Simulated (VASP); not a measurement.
# CaPb (P4/mmm) in VASP: further runs

Runs on CaPb. Level: PBEsol. Tasks: single point.

All numbers are computed with VASP 6.6.1; they aren't measurements. Logs are shortened: lines on timing, memory, paths and dates and some standing lists are left out, and cuts for length are marked.

## Step 1: The cell of the first run

It takes space group P4/mmm (No. 123, tetragonal). The conventional cell has a = 3.631 Å, b = 3.631 Å, c = 4.852 Å, α = 90.00°, β = 90.00°, γ = 90.00°. Ca (site symmetry 4/mmm) has 8 Pb at 3.53 Å and 4 Ca at 3.63 Å within 4.6 Å. Pb (site symmetry 4/mmm) has 8 Ca at 3.53 Å and 4 Pb at 3.63 Å within 4.6 Å.

## Step 2: Single point, PBEsol (31.98 Å³/atom)

Contents of INCAR:

```
SYSTEM = CaPb
PREC = Accurate ; ENCUT = 520
EDIFF = 1E-6 ; ISMEAR = 0
SIGMA = 0.15 ; LREAL = .FALSE.
LASPH = .TRUE. ; NELM = 60
ALGO = Fast ; ISIF = 2
LWAVE = .FALSE. ; LCHARG = .FALSE.
GGA = PS ; NBANDS = 19
```

Contents of KPOINTS:

```
regular mesh
0
G
  14 14 12
  0 0 0
```

Contents of POSCAR:

```
CaPb
1.0
    3.6307403301      0.0000000000      0.0000000000
    0.0000000000      3.6307403301      0.0000000000
    0.0000000000      0.0000000000      4.8521213772
Ca Pb
1 1
Direct
    0.0000000000      0.0000000000      0.0000000000
    0.5000000000      0.5000000000      0.5000000000
```

Potentials or basis: VASP PAW PBE potentials, release 64 (Ca_sv, Pb_d).

Started as:

```
$ cat potpaw_PBE.64/Ca_sv/POTCAR potpaw_PBE.64/Pb_d/POTCAR > POTCAR
$ mpirun -np 1 vasp_std > vasp.out
```

OUTCAR:

```text
SYSTEM = CaPb
   PREC = Accurate
   ENCUT = 520
   EDIFF = 1E-6
   ISMEAR = 0
   LREAL = .FALSE.
   LASPH = .TRUE.
   NELM = 60
   ISIF = 2
   GGA = PS

 ion  position               nearest neighbor table
   1  0.000  0.000  0.000-   2 3.53   2 3.53   2 3.53   2 3.53   2 3.53   2 3.53   2 3.53   2 3.53

   2  0.500  0.500  0.500-   1 3.53   1 3.53   1 3.53   1 3.53   1 3.53   1 3.53   1 3.53   1 3.53

  LATTYP: Found a simple tetragonal cell.
 ALAT       =     3.6307403301
 C/A-ratio  =     1.3364000000

  Lattice vectors:

 A1 = (   3.6307403301,   0.0000000000,   0.0000000000)
 A2 = (   0.0000000000,   3.6307403301,   0.0000000000)
 A3 = (   0.0000000000,   0.0000000000,   4.8521213772)

Analysis of symmetry for initial positions (statically):
=====================================================================
 Subroutine PRICEL returns:
 Original cell was already a primitive cell.

 Routine SETGRP: Setting up the symmetry group for a
 simple tetragonal supercell.

 Subroutine GETGRP returns: Found 16 space group operations
 (whereof 16 operations were pure point group operations)
 out of a pool of 16 trial point group operations.

The static configuration has the point symmetry D_4h.

Analysis of symmetry for dynamics (positions and initial velocities):
=====================================================================
 Subroutine PRICEL returns:
 Original cell was already a primitive cell.

 Routine SETGRP: Setting up the symmetry group for a
 simple tetragonal supercell.

 Subroutine GETGRP returns: Found 16 space group operations
 (whereof 16 operations were pure point group operations)
 out of a pool of 16 trial point group operations.

The dynamic configuration has the point symmetry D_4h.

 Subroutine INISYM returns: Found 16 space group operations
 (whereof 16 operations are pure point group operations),
 and found     1 'primitive' translations

----------------------------------------------------------------------------------------

                                     Primitive cell

  volume of cell :      63.9620

  direct lattice vectors                    reciprocal lattice vectors
     3.630740330  0.000000000  0.000000000     0.275425921  0.000000000  0.000000000
     0.000000000  3.630740330  0.000000000     0.000000000  0.275425921  0.000000000
     0.000000000  0.000000000  4.852121377     0.000000000  0.000000000  0.206095421

  length of vectors
     3.630740330  3.630740330  4.852121377     0.275425921  0.275425921  0.206095421

[... 79 lines left out ...]
   NELM   =     60;   NELMIN=  2; NELMDL= -5     # of ELM steps
   EDIFF  = 0.1E-05   stopping-criterion for ELM
   LREAL  =      F    real-space projection
   EDIFFG = 0.1E-04   stopping-criterion for IOM
   NSW    =      0    number of steps for IOM
   IBRION =     -1    ionic relax: 0-MD 1-quasi-New 2-CG
   NFREE  =      0    steps in history (QN), initial steepest desc. (CG)
   ISIF   =      2    stress and relaxation
   ISYM   =      2    0-nonsym 1-usesym 2-fastsym
   POTIM  = 0.5000    time-step for ionic-motion
   TEBEG  =    0.0;   TEEND  =   0.0 temperature during run
   PSTRESS=    0.0 pullay stress
   NELECT =      24.0000    total number of electrons
   NUPDOWN=      -1.0000    fix difference up-down
   EMIN   =  10.00;   EMAX   =-10.00  energy-range for DOS
   EFERMI =   0.00;   METHOD = LEGACY
   ISMEAR =     0;   SIGMA  =   0.15  broadening in eV -4-tet -1-fermi 0-gaus
   EFERMI_NEDOS =   21; number of points for ismear=-14 and -15
   IALGO  =     68    algorithm
   IMIX   =      4    mixing-type and parameters
     AMIX     =   0.40;   BMIX     =  1.00
     AMIX_MAG =   1.60;   BMIX_MAG =  1.00
  volume/ion in A,a.u.               =      31.98       215.82
  Fermi-wavevector in a.u.,A,eV,Ry     =   1.180786  2.231362 18.970002  1.394256
  Thomas-Fermi vector in A             =   2.317072
   LORBIT       =      0    0 simple, 1 ext, 2 COOP (PROOUT), +10 PAW based schemes
   GGA     = PS    functional components
   LHFCALC =     F    Hartree Fock is set to
   AEXX    =    0.0000 exact exchange contribution
   IVDW    =     0    specifies the selected vdW correction
   LEPSILON=     F    determine dielectric tensor
   LRPA    =     F    only Hartree local field effects (RPA)
 non-spin polarized calculation
 RMM-DIIS sequential band-by-band and
 Gauss-broadening in eV      SIGMA  =   0.15
  energy-cutoff  :      520.00
  volume of cell :       63.96
 maximum number of plane-waves:      1764
 NGX is ok and might be reduce to    28
   NGX = 13   NGY = 13   NGZ = 19

 number of electron      23.9999999 magnetization

 Free energy of the ion-electron system (eV)
  ---------------------------------------------------
  ext. energy  EPLUGINS =         0.00000000
  ---------------------------------------------------
  free energy    TOTEN  =        -7.18389504 eV

  energy without entropy =       -7.17256083  energy(sigma->0) =       -7.17822794

 E-fermi :   4.6752     XC(G=0):  -9.3753

 val. band max:        4.6746777227   @ k =   0.2143   0.0000   0.5000
 cond. band min:       4.6823891467   @ k =   0.2143   0.1429   0.3333
 fundamental gap:      0.0077114240
 Fermi energy:         4.6751833473

 k-point     1 :       0.0000    0.0000    0.0000
  band No.  band energies     occupation
      1     -36.8511      2.00000
      2     -17.9026      2.00000
      3     -17.8776      2.00000
      4     -17.8776      2.00000
      5     -11.8811      2.00000
      6     -11.7327      2.00000
[... 505 lines left out ...]
      6     -11.7292      2.00000
[... 11 lines left out ...]
     18       9.5658      0.00000
     19      10.3122      0.00000

 [... further k-points ...]

------------------------ aborting loop because EDIFF is reached ----------------------------------------

  FORCE on cell =-STRESS in cart. coord.  units (eV):
  Direction    XX          YY          ZZ          XY          YZ          ZX
  --------------------------------------------------------------------------------------
  -------------------------------------------------------------------------------------
  Total       -1.0860074     -1.0860074     -1.9879825      0.0000000      0.0000000      0.0000000
  in kB      -27.2032848    -27.2032848    -49.7967612      0.0000000      0.0000000      0.0000000
  external PRESSURE =     -34.7344436 kB  Pullay stress =       0.0000000 kB

 VOLUME and BASIS-vectors are now :
 -----------------------------------------------------------------------------
  energy-cutoff  :      520.00
  volume of cell :       63.96
      direct lattice vectors                 reciprocal lattice vectors
     3.630740330  0.000000000  0.000000000     0.275425921  0.000000000  0.000000000
     0.000000000  3.630740330  0.000000000     0.000000000  0.275425921  0.000000000
     0.000000000  0.000000000  4.852121377     0.000000000  0.000000000  0.206095421

 POSITION                                       TOTAL-FORCE (eV/Angst)
 -----------------------------------------------------------------------------------
      0.00000      0.00000      0.00000         0.000000      0.000000      0.000000
      1.81537      1.81537      2.42606         0.000000      0.000000      0.000000
 -----------------------------------------------------------------------------------
    total drift:                                0.000000      0.000000      0.000000

  FREE ENERGIE OF THE ION-ELECTRON SYSTEM (eV)
  ---------------------------------------------------
  free  energy   TOTEN  =        -7.1838950390 eV

  energy  without entropy=       -7.1725608332  energy(sigma->0) =       -7.17822794
```

stdout:

```text
POSCAR found type information on POSCAR CaPb
 POSCAR found :  2 types and       2 ions
 scaLAPACK will be used
 -----------------------------------------------------------------------------
|                                                                             |
|                                                                             |
|     You enforced a specific xc type in the INCAR file but a different       |
|     I HOPE YOU KNOW WHAT YOU ARE DOING!                                     |
|                                                                             |
 -----------------------------------------------------------------------------

 LDA part: xc-table for (Slater+PW92), standard interpolation
 POSCAR, INCAR and KPOINTS ok, starting setup
 FFT: planning ... GRIDC
 FFT: planning ... GRID_SOFT
 FFT: planning ... GRID
 WAVECAR not read
 entering main loop
WARNING in EDDRMM: call to ZHEGV failed, returncode =   6  3     15
WARNING in EDDRMM: call to ZHEGV failed, returncode =   6  3     10
WARNING in EDDRMM: call to ZHEGV failed, returncode =   6  3      8
WARNING in EDDRMM: call to ZHEGV failed, returncode =   6  3     10
WARNING in EDDRMM: call to ZHEGV failed, returncode =   6  3     12
WARNING in EDDRMM: call to ZHEGV failed, returncode =   6  3     11
WARNING in EDDRMM: call to ZHEGV failed, returncode =   6  3     14
WARNING in EDDRMM: call to ZHEGV failed, returncode =   8  4     14
WARNING in EDDRMM: call to ZHEGV failed, returncode =   6  3      6
```

Wall time 2.9 min (1 thread of Intel Xeon 6975P-C (Granite Rapids), shared host); peak memory 0.41 GiB.

What came out:

- Free energy: -7.1839 eV
- Pressure: -3.5 GPa
- Band gap on the k mesh: zero (bands 12 and 13 overlap by 2.76 eV)

Stress tensor (GPa, compression positive):
```
-2.72  0.00  0.00
 0.00 -2.72  0.00
 0.00  0.00 -4.98
```

Caveat: the cell stands under tension; the PAW data sets were made with another functional, which shifts forces and pressure a little; spin-orbit coupling is left out, which moves the levels of the heavy elements.

(Continued in part 2 of 2.)
